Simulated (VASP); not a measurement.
# YbRh (Pm-3m) in VASP: single point with r2SCAN

Aim: the single point of YbRh with r2SCAN.

Everything below comes from runs of VASP 6.6.1. Logs are shortened: lines on timing, memory, paths and dates and some standing lists are left out, and cuts for length are marked.

### 1 The cell of the first run

It takes space group Pm-3m (No. 221, cubic). Conventional cell: a = 3.321 Å, b = 3.321 Å, c = 3.321 Å, α = 90.00°, β = 90.00°, γ = 90.00°. Within 3.8 Å of Yb (site symmetry m-3m) lie 8 Rh at 2.88 Å and 6 Yb at 3.32 Å. Within 3.8 Å of Rh (site symmetry m-3m) lie 8 Yb at 2.88 Å and 6 Rh at 3.32 Å.

### 2 Single point, r2SCAN

Contents of POSCAR:

```
YbRh
1.0
    3.3207540000      0.0000000000      0.0000000000
    0.0000000000      3.3207540000      0.0000000000
    0.0000000000      0.0000000000      3.3207540000
Yb Rh
1 1
Direct
    0.5000000000      0.5000000000      0.5000000000
    0.0000000000      0.0000000000      0.0000000000
```

Contents of INCAR.step1:

```
PREC = Accurate ; ENCUT = 520
ISMEAR = -5 ; SIGMA = 0.05
LREAL = False ; LASPH = True
NELM = 100 ; LMAXMIX = 6
NBANDS = 26 ; GGA = PE
ALGO = Normal ; EDIFF = 1E-4
LWAVE = True ; LCHARG = False
```

Contents of INCAR.step2:

```
PREC = Accurate ; ENCUT = 520
EDIFF = 1E-6 ; ISMEAR = -1
SIGMA = 0.05 ; LREAL = False
LASPH = True ; NELM = 100
ALGO = Normal ; ISIF = 2
LWAVE = False ; LCHARG = False
LMAXMIX = 6 ; METAGGA = R2SCAN
LMIXTAU = True ; LORBIT = 11
NBANDS = 26 ; ISTART = 1
```

Contents of KPOINTS:

```
regular mesh
0
Gamma
  12 12 12
```

Potentials or basis: VASP PAW PBE potentials, release 64 (Yb, Rh_pv).

Run with:

```console
cat potpaw_PBE.64/Yb/POTCAR potpaw_PBE.64/Rh_pv/POTCAR > POTCAR
cp INCAR.step1 INCAR
mpirun -np 1 vasp_std > vasp.out
cp INCAR.step2 INCAR
mpirun -np 1 vasp_std > vasp.out
```

OUTCAR:

```text
PREC = Accurate
   ENCUT = 520
   EDIFF = 1E-6
   ISMEAR = -1
   LREAL = False
   LASPH = True
   NELM = 100
   ISIF = 2
   METAGGA = R2SCAN
   LORBIT = 11
   ISTART = 1

 ion  position               nearest neighbor table
   1  0.500  0.500  0.500-   2 2.88   2 2.88   2 2.88   2 2.88   2 2.88   2 2.88   2 2.88   2 2.88

   2  0.000  0.000  0.000-   1 2.88   1 2.88   1 2.88   1 2.88   1 2.88   1 2.88   1 2.88   1 2.88

  LATTYP: Found a simple cubic cell.
 ALAT       =     3.3207540000

  Lattice vectors:

 A1 = (   3.3207540000,   0.0000000000,   0.0000000000)
 A2 = (   0.0000000000,   3.3207540000,   0.0000000000)
 A3 = (   0.0000000000,   0.0000000000,   3.3207540000)

Analysis of symmetry for initial positions (statically):
=====================================================================
 Subroutine PRICEL returns:
 Original cell was already a primitive cell.

 Routine SETGRP: Setting up the symmetry group for a
 simple cubic supercell.

 Subroutine GETGRP returns: Found 48 space group operations
 (whereof 48 operations were pure point group operations)
 out of a pool of 48 trial point group operations.

The static configuration has the point symmetry O_h .

Analysis of symmetry for dynamics (positions and initial velocities):
=====================================================================
 Subroutine PRICEL returns:
 Original cell was already a primitive cell.

 Routine SETGRP: Setting up the symmetry group for a
 simple cubic supercell.

 Subroutine GETGRP returns: Found 48 space group operations
 (whereof 48 operations were pure point group operations)
 out of a pool of 48 trial point group operations.

The dynamic configuration has the point symmetry O_h .

 Subroutine INISYM returns: Found 48 space group operations
 (whereof 48 operations are pure point group operations),
 and found     1 'primitive' translations

----------------------------------------------------------------------------------------

                                     Primitive cell

  volume of cell :      36.6193

  direct lattice vectors                    reciprocal lattice vectors
     3.320754000  0.000000000  0.000000000     0.301136429  0.000000000  0.000000000
     0.000000000  3.320754000  0.000000000     0.000000000  0.301136429  0.000000000
     0.000000000  0.000000000  3.320754000     0.000000000  0.000000000  0.301136429

  length of vectors
     3.320754000  3.320754000  3.320754000     0.301136429  0.301136429  0.301136429

  position of ions in fractional coordinates (direct lattice)
     0.500000000  0.500000000  0.500000000
     0.000000000  0.000000000  0.000000000

  ion indices of the primitive-cell ions
   primitive index   ion index
                 1           1
                 2           2

----------------------------------------------------------------------------------------

 KPOINTS: regular mesh

Automatic generation of k-mesh.
 Grid dimensions read from file:
 generate k-points for:   12   12   12

 Generating k-lattice:

  Cartesian coordinates                     Fractional coordinates (reciprocal lattice)
     0.025094702  0.000000000  0.000000000     0.083333333  0.000000000  0.000000000
     0.000000000  0.025094702  0.000000000     0.000000000  0.083333333  0.000000000
     0.000000000  0.000000000  0.025094702     0.000000000  0.000000000  0.083333333

  Length of vectors
     0.025094702  0.025094702  0.025094702

  Shift w.r.t. Gamma in fractional coordinates (k-lattice)
     0.000000000  0.000000000  0.000000000

 Subroutine IBZKPT returns following result:
 ===========================================

 Found     84 irreducible k-points:

 Following reciprocal coordinates:
            Coordinates               Weight
  0.000000  0.000000  0.000000      1.000000
  0.083333  0.000000  0.000000      6.000000
  0.166667  0.000000  0.000000      6.000000
  0.250000  0.000000  0.000000      6.000000
  0.333333  0.000000  0.000000      6.000000
  0.416667  0.000000  0.000000      6.000000
[... 16 lines left out ...]
  0.333333  0.333333  0.000000     12.000000
  0.416667  0.333333  0.000000     24.000000
 [... further k-points ...]
   k-points           NKPTS =     84   k-points in BZ     NKDIM =     84   number of bands    NBANDS=     26
   number of dos      NEDOS =    301   number of ions     NIONS =      2
   total plane-waves  NPLWV =  21952
   dimension x,y,z NGX =    28 NGY =   28 NGZ =   28
   dimension x,y,z NGXF=    56 NGYF=   56 NGZF=   56
   ions per type =               1   1
   NGX,Y,Z   is equivalent  to a cutoff of  14.02, 14.02, 14.02 a.u.
   NGXF,Y,Z  is equivalent  to a cutoff of  28.04, 28.04, 28.04 a.u.
 SYSTEM =  unknown system
   PREC   = accura    normal or accurate (medium, high low for compatibility)
   ISTART =      1    job   : 0-new  1-cont  2-samecut
   ICHARG =      0    charge: 1-file 2-atom 10-const
   ISPIN  =      1    spin polarized calculation?
   LNONCOLLINEAR =      F non collinear calculations
   LSORBIT =      F    spin-orbit coupling
   LASPH  =      T    aspherical Exc in radial PAW
   ENCUT  =  520.0 eV  38.22 Ry    6.18 a.u.   6.17  6.17  6.17*2*pi/ulx,y,z
   NELM   =    100;   NELMIN=  2; NELMDL=  0     # of ELM steps
   EDIFF  = 0.1E-05   stopping-criterion for ELM
   LREAL  =      F    real-space projection
   EDIFFG = 0.1E-04   stopping-criterion for IOM
   NSW    =      0    number of steps for IOM
   IBRION =     -1    ionic relax: 0-MD 1-quasi-New 2-CG
   NFREE  =      0    steps in history (QN), initial steepest desc. (CG)
   ISIF   =      2    stress and relaxation
   ISYM   =      2    0-nonsym 1-usesym 2-fastsym
   POTIM  = 0.5000    time-step for ionic-motion
   TEBEG  =    0.0;   TEEND  =   0.0 temperature during run
   PSTRESS=    0.0 pullay stress
   NELECT =      39.0000    total number of electrons
   NUPDOWN=      -1.0000    fix difference up-down
   EMIN   =  10.00;   EMAX   =-10.00  energy-range for DOS
   EFERMI =   0.00;   METHOD = LEGACY
   ISMEAR =    -1;   SIGMA  =   0.05  broadening in eV -4-tet -1-fermi 0-gaus
   EFERMI_NEDOS =   21; number of points for ismear=-14 and -15
   IALGO  =     38    algorithm
   IMIX   =      4    mixing-type and parameters
     AMIX     =   0.40;   BMIX     =  1.00
     AMIX_MAG =   1.60;   BMIX_MAG =  1.00
  volume/ion in A,a.u.               =      18.31       123.56
  Fermi-wavevector in a.u.,A,eV,Ry     =   1.671833  3.159307 38.028650  2.795027
  Thomas-Fermi vector in A             =   2.757087
   LORBIT       =     11    0 simple, 1 ext, 2 COOP (PROOUT), +10 PAW based schemes
   METAGGA = R2SCAN    functional components
   LHFCALC =     F    Hartree Fock is set to
   AEXX    =    0.0000 exact exchange contribution
   IVDW    =     0    specifies the selected vdW correction
   LEPSILON=     F    determine dielectric tensor
   LRPA    =     F    only Hartree local field effects (RPA)
 non-spin polarized calculation
  energy-cutoff  :      520.00
  volume of cell :       36.62
 maximum number of plane-waves:      1021
 NGX is ok and might be reduce to    28
   NGX = 13   NGY = 13   NGZ = 13

 number of electron      39.0000005 magnetization

 Free energy of the ion-electron system (eV)
  ---------------------------------------------------
  ext. energy  EPLUGINS =         0.00000000
  ---------------------------------------------------
  free energy    TOTEN  =       -60.98832246 eV

  energy without entropy =      -60.93407393  energy(sigma->0) =      -60.96119820

 E-fermi :   5.7577     XC(G=0): -13.4949

 val. band max:        5.7564543839   @ k =   0.4167   0.2500   0.0000
 cond. band min:       5.7702082425   @ k =   0.5000   0.0833   0.0000
 fundamental gap:      0.0137538586
 Fermi energy:         5.7577424127

 k-point     1 :       0.0000    0.0000    0.0000
  band No.  band energies     occupation
      1     -46.9329      2.00000
      2     -41.2499      2.00000
      3     -41.2499      2.00000
      4     -41.2499      2.00000
      5     -18.3600      2.00000
      6     -18.3600      2.00000
[... 18 lines left out ...]
     25      14.5218      0.00000
     26      15.5543      0.00000

 k-point     2 :       0.0833    0.0000    0.0000
  band No.  band energies     occupation
      1     -46.9316      2.00000
      2     -41.2525      2.00000
      3     -41.2496      2.00000
      4     -41.2496      2.00000
      5     -18.3995      2.00000
      6     -18.3581      2.00000
[... 18 lines left out ...]
     25      14.4542      0.00000
     26      15.1505      0.00000

 k-point     3 :       0.1667    0.0000    0.0000
  band No.  band energies     occupation
      1     -46.9279      2.00000
      2     -41.2594      2.00000
      3     -41.2488      2.00000
      4     -41.2488      2.00000
      5     -18.5059      2.00000
      6     -18.3530      2.00000
[... 18 lines left out ...]
     25      14.2706      0.00000
     26      14.3774      0.00000

 k-point     4 :       0.2500    0.0000    0.0000
  band No.  band energies     occupation
      1     -46.9229      2.00000
      2     -41.2688      2.00000
      3     -41.2476      2.00000
      4     -41.2476      2.00000
      5     -18.6477      2.00000
      6     -18.3461      2.00000
[... 18 lines left out ...]
     25      13.9941      0.00000
     26      14.0219      0.00000

 k-point     5 :       0.3333    0.0000    0.0000
  band No.  band energies     occupation
      1     -46.9179      2.00000
      2     -41.2782      2.00000
      3     -41.2464      2.00000
      4     -41.2464      2.00000
      5     -18.7855      2.00000
      6     -18.3391      2.00000
[... 18 lines left out ...]
     25      13.7749      0.00000
     26      14.3297      0.00000

 k-point     6 :       0.4167    0.0000    0.0000
  band No.  band energies     occupation
      1     -46.9143      2.00000
      2     -41.2851      2.00000
      3     -41.2456      2.00000
      4     -41.2456      2.00000
      5     -18.8842      2.00000
      6     -18.3340      2.00000
[... 427 lines left out ...]
 k-point    21 :       0.4167    0.2500    0.0000
  band No.  band energies     occupation
      1     -46.8998      2.00000
      2     -41.2879      2.00000
      3     -41.2695      2.00000
      4     -41.2436      2.00000
      5     -18.8290      2.00000
      6     -18.5772      2.00000
[... 18 lines left out ...]
     25      13.6110      0.00000
     26      15.3553      0.00000

 k-point    22 :       0.5000    0.2500    0.0000
  band No.  band energies     occupation
      1     -46.8982      2.00000
      2     -41.2907      2.00000
      3     -41.2696      2.00000
      4     -41.2433      2.00000
      5     -18.8614      2.00000
      6     -18.5726      2.00000
[... 18 lines left out ...]
     25      13.5585      0.00000
     26      15.5665      0.00000

 k-point    23 :       0.3333    0.3333    0.0000
  band No.  band energies     occupation
      1     -46.8976      2.00000
      2     -41.2829      2.00000
      3     -41.2788      2.00000
      4     -41.2433      2.00000
      5     -18.7297      2.00000
      6     -18.6964      2.00000
[... 18 lines left out ...]
     25      13.6875      0.00000
     26      15.1259      0.00000

 k-point    24 :       0.4167    0.3333    0.0000
  band No.  band energies     occupation
      1     -46.8926      2.00000
      2     -41.2894      2.00000
      3     -41.2813      2.00000
      4     -41.2426      2.00000
      5     -18.8013      2.00000
      6     -18.6945      2.00000
[... 18 lines left out ...]
     25      13.6197      0.00000
     26      15.2956      0.00000

 [... further k-points ...]

------------------------ aborting loop because EDIFF is reached ----------------------------------------

  FORCE on cell =-STRESS in cart. coord.  units (eV):
  Direction    XX          YY          ZZ          XY          YZ          ZX
  --------------------------------------------------------------------------------------
  -------------------------------------------------------------------------------------
  Total        1.0121521      1.0121521      1.0121521     -0.0000000     -0.0000000      0.0000000
  in kB       44.2839383     44.2839383     44.2839383     -0.0000000     -0.0000000      0.0000000
  external PRESSURE =      44.2839383 kB  Pullay stress =       0.0000000 kB

 VOLUME and BASIS-vectors are now :
 -----------------------------------------------------------------------------
  energy-cutoff  :      520.00
  volume of cell :       36.62
      direct lattice vectors                 reciprocal lattice vectors
     3.320754000  0.000000000  0.000000000     0.301136429  0.000000000  0.000000000
     0.000000000  3.320754000  0.000000000     0.000000000  0.301136429  0.000000000
     0.000000000  0.000000000  3.320754000     0.000000000  0.000000000  0.301136429

 POSITION                                       TOTAL-FORCE (eV/Angst)
 -----------------------------------------------------------------------------------
      1.66038      1.66038      1.66038         0.000000      0.000000      0.000000
      0.00000      0.00000      0.00000         0.000000      0.000000      0.000000
 -----------------------------------------------------------------------------------
    total drift:                                0.000000      0.000000      0.000000

  FREE ENERGIE OF THE ION-ELECTRON SYSTEM (eV)
  ---------------------------------------------------
  free  energy   TOTEN  =       -60.9883224649 eV

  energy  without entropy=      -60.9340739299  energy(sigma->0) =      -60.96119820

 total charge

# of ion       s       p       d       f       tot
--------------------------------------------------
    1        2.215   6.057   0.501  13.440  22.213
    2        0.416   6.143   7.382   0.000  13.941
--------------------------------------------------
tot          2.631  12.199   7.884  13.440  36.154
```

It took 3 min on 1 thread of Intel Xeon 6975P-C (Granite Rapids), shared host; peak memory 0.24 GiB.

What came out:

| Quantity | Value |
| --- | --- |
| Free energy | -60.9883 eV |
| Pressure | 4.4 GPa |
| Band gap on the k mesh | zero (an odd number of electrons rules out a gap without spin polarisation) |
| Valence electrons inside the program's atomic spheres | Yb 22.21; Rh 13.94 |

Caveat: the cell stands under pressure; the PAW data sets were made with another functional, which shifts forces and pressure a little; spin-orbit coupling is left out, which moves the levels of the heavy elements. Spin polarisation is off, so any magnetic state and its effect on volume and gap are missing.
